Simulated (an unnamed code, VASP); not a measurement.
# Cross-check of Ge (Germanium) between VASP and the unnamed code, part 3 of 4

Aim: how closely do two programs agree when they are given the same cell, functional and k mesh? The structure shown is the end of the unnamed-code relaxation below.

VASP 6.6.1 and the unnamed code.

So far: Starting point; the unnamed code: relaxation, r2SCAN; VASP: single point, r2SCAN, pair 1.

## Step 3: VASP: single point, r2SCAN, pair 1 (continued)

Level of this step: r2SCAN; plane waves and PAW (Ge_d) (VASP).

Numbers of over 12 decimals in the logs are rounded to 6 here.

From OUTCAR (step 3):

```text
ion  position               nearest neighbor table
   1  0.500  0.500  0.500-   2 2.47   2 2.47   2 2.47   2 2.47
   2  0.750  0.750  0.750-   1 2.47   1 2.47   1 2.47   1 2.47

  LATTYP: Found a body centered tetragonal cell.
 ALAT       =     3.9925365747
 C/A-ratio  =     1.4495342022

 Subroutine GETGRP returns: Found  4 space group operations
 (whereof  2 operations were pure point group operations)

The static configuration has the point symmetry C_1h.
 The point group associated with its full space group is C_2h.

   k-points           NKPTS =   1728   k-points in BZ     NKDIM =   1728   number of bands    NBANDS=     20

   dimension x,y,z NGX =    32 NGY =   32 NGZ =   32
   dimension x,y,z NGXF=    64 NGYF=   64 NGZF=   64

   ENCUT  =  550.0 eV  40.42 Ry    6.36 a.u.   7.73  7.73  7.63*2*pi/ulx,y,z

   NELECT =      28.0000    total number of electrons

 k-points in reciprocal lattice and weights: Points of the shifted mesh
   0.04166667  0.04166667  0.04166667       0.001
   0.04166667  0.04166667  0.12500000       0.001
   0.04166667  0.04166667  0.20833333       0.001
   0.04166667  0.04166667  0.29166667       0.001
   0.04166667  0.04166667  0.37500000       0.001
   0.04166667  0.04166667  0.45833333       0.001
   0.04166667  0.04166667  0.54166667       0.001
   0.04166667  0.04166667  0.62500000       0.001
   0.04166667  0.04166667  0.70833333       0.001
[...]
0.95833333  0.95833333  0.87500000       0.001
   0.95833333  0.95833333  0.95833333       0.001

 average (electrostatic) potential at core
       1 -79.6109       2 -79.6109

 E-fermi :   4.8230

 k-point     1 :       0.0417    0.0417    0.0417
  band No.  band energies     occupation
    ...
     10     -20.5803      2.00000
     11      -8.5164      2.00000
     12       3.9308      2.00000
     13       4.5108      2.00000
     14       4.6420      2.00000
     15       5.3830      0.00000
     16       7.3485      0.00000
     17       7.3585      0.00000
     18       7.4981      0.00000
     19      11.7481      0.00000
    ...

 k-point     2 :       0.0417    0.0417    0.1250
  band No.  band energies     occupation
    ...
     10     -20.5754      2.00000
     11      -8.3983      2.00000
     12       2.7417      2.00000
     13       3.9918      2.00000
     14       4.5698      2.00000
     15       5.9876      0.00000
     16       7.4754      0.00000
     17       7.5505      0.00000
     18       8.2660      0.00000
     19      12.3103      0.00000
    ...

 k-point     3 :       0.0417    0.0417    0.2083
  band No.  band energies     occupation
    ...
     10     -20.5669      2.00000
     11      -8.1099      2.00000
     12       1.1070      2.00000
     13       3.5576      2.00000
     14       4.2502      2.00000
     15       5.9294      0.00000
     16       7.9261      0.00000
     17       8.1789      0.00000
     18       9.4494      0.00000
     19      13.1559      0.00000
    ...

  Total        0.0516421      0.0516421     -0.5515553     -0.0014719     -0.0009765     -0.0009764
  in kB        1.7937801      1.7937801    -19.1581904     -0.0511246     -0.0339175     -0.0339152
  external PRESSURE =      -5.1902101 kB  Pullay stress =       0.0000000 kB

  energy-cutoff  :      550.00
  volume of cell :       46.13
      direct lattice vectors                 reciprocal lattice vectors
     0.000000000  2.823149686  2.893659159    -0.177107152  0.177107152  0.172791601
     2.823149686  0.000000000  2.893659159     0.177107152 -0.177107152  0.172791601
     2.823149686  2.823149686  0.000000000     0.177107152  0.177107152 -0.172791601

 POSITION                                       TOTAL-FORCE (eV/Angst)
 -----------------------------------------------------------------------------------
      2.82306      2.82306      2.89353        -0.000063     -0.000063     -0.000114
      4.23481      4.23481      4.34062         0.000063      0.000063      0.000114
 -----------------------------------------------------------------------------------
    total drift:                               -0.000000     -0.000000      0.000000

  FREE ENERGIE OF THE ION-ELECTRON SYSTEM (eV)
  ---------------------------------------------------
  free  energy   TOTEN  =       -27.7406389656 eV

  energy  without entropy=      -27.7406389656  energy(sigma->0) =      -27.74063897

 total charge
# of ion       s       p       d       tot
------------------------------------------
    1        1.106   1.272  10.020  12.397
    2        1.106   1.272  10.020  12.397
--------------------------------------------------
tot          2.211   2.543  20.039  24.794

[... 3 further parts left out ...]
```

The run ends at a pressure of -0.52 GPa, with forces up to 1.4e-4 eV/Å.

## Step 4: Side by side

Known differences besides the potentials themselves: VASP keeps PBE cores, the unnamed code makes them for the functional; the cutoff is 500 eV in the unnamed code and 550 eV in VASP; the unnamed code's pressure holds a Pulay correction, VASP's none. Total energies have different zeros and are not compared.

The two programs side by side:

```csv
quantity,unnamed code,VASP,difference
pressure (GPa),-0.70,-0.52,-0.18
gap on the k mesh (eV),0.383,0.362,+0.021
```

A gap on the mesh is an upper bound, since the band edges may lie between its points.

## Step 5: unnamed code: relaxation, r2SCAN

This run makes the geometry at which the two programs are then compared. The cell compared in this pair holds 46.37 Å³, against 46.13 Å³ for the pair before.

The structure compared here is the end of the unnamed-code relaxation.

input.yaml

```yaml
crystal:
  lattice:
    - [0.0, 2.8231496861, 2.9220283667]
    - [2.8231496861, 0.0, 2.9220283667]
    - [2.8231496861, 2.8231496861, 0.0]
  atoms:
    - { symbol: Ge, position: [0.4999780366, 0.4999780366, 0.4999909054] }
    - { symbol: Ge, position: [0.7500219634, 0.7500219634, 0.7500090946] }
  conventional_axes: [[-1, 1, 1], [1, -1, 1], [1, 1, -1]]
kpoints:
  mp_grid: { grid: [12, 12, 12], shift: [0.5, 0.5, 0.5] }
hamiltonian:
  xc: r2scan
  pseudopotentials: { kind: paw, paw: { folder: soft_1 } }
scf:
  occupations: { method: gaussian, width: 0.02 }
output:
  forces: true
  stress: true
  eigenvalues: true
relax:
  adjacent_minimum: "off"
  f_tol: 0.001
  max_steps: 60
  cell: { stress_tol: 0.01, fix: [c, angles] }
```

Run with:

```console
$ dft run input.yaml --threads 4 --pin off --max-ram 10240MiB --backend cpu --events-out ev --progress --plain --runs-dir out
```

The program printed:

```text
[...]
Crystal: 2 atoms, lattice volume = 46.578 Å³
Basis set: ecut = 500 eV, 1203 PW (Γ), exchange–correlation on 120×120×120 points (64 copies of the dense FFT grid, shifted against one another)
Bands: 18, of which v1, the nominal top of the filled ones, is band 14 counted from 1 (13 counted from 0)
Symmetry: 4 space group operations
[...]
k-points: 468 of 1728
[...]
k-point 467: bands = [... 10 lower, -2.8711, 0.3130, 5.8732, 6.4201, 9.0964, 11.9890, 12.2740, 16.0064]
--- Relaxed structure (3 steps of the walk, 3 accepted, 1 SCFs on fresh bases) ---
[...]
cell:  # Å, volume = 46.3698 Å³
    - [0, 2.816827, 2.9220283667]
    - [2.816827, 0, 2.9220283667]
    - [2.816827, 2.816827, 0]
  atoms:
    - { symbol: Ge, position: [0.499974, 0.499974, 0.499995] }
    - { symbol: Ge, position: [0.750026, 0.750026, 0.750005] }
[key lines of the parts left out:]
SCF converged after 4 iterations
Free energy (F): -8605.818082 eV
Fermi energy:    8.247600 eV
P = ⅓ Tr σ = -1.0531 GPa (-10.531 kbar)
```

It took 50 s on 4 threads of Arm Neoverse V1, shared host; peak memory 0.82 GiB.

(Continued in part 4 of 4.)

[Lines on the potential files, build, host, timing and source positions are cut from VASP's logs without a mark.]

[Logs are printed without paths, hosts, clocks, repeated set-up lines and the standing remarks that a program may print on its own settings, such as how far it seeks lower states.]

[Hosts, paths, dates, database ids (printed as entryN), source tags and the programs' standing remarks are cut or masked in the printed files.]

[VASP runs that did not converge can be left out without a line of their own.]
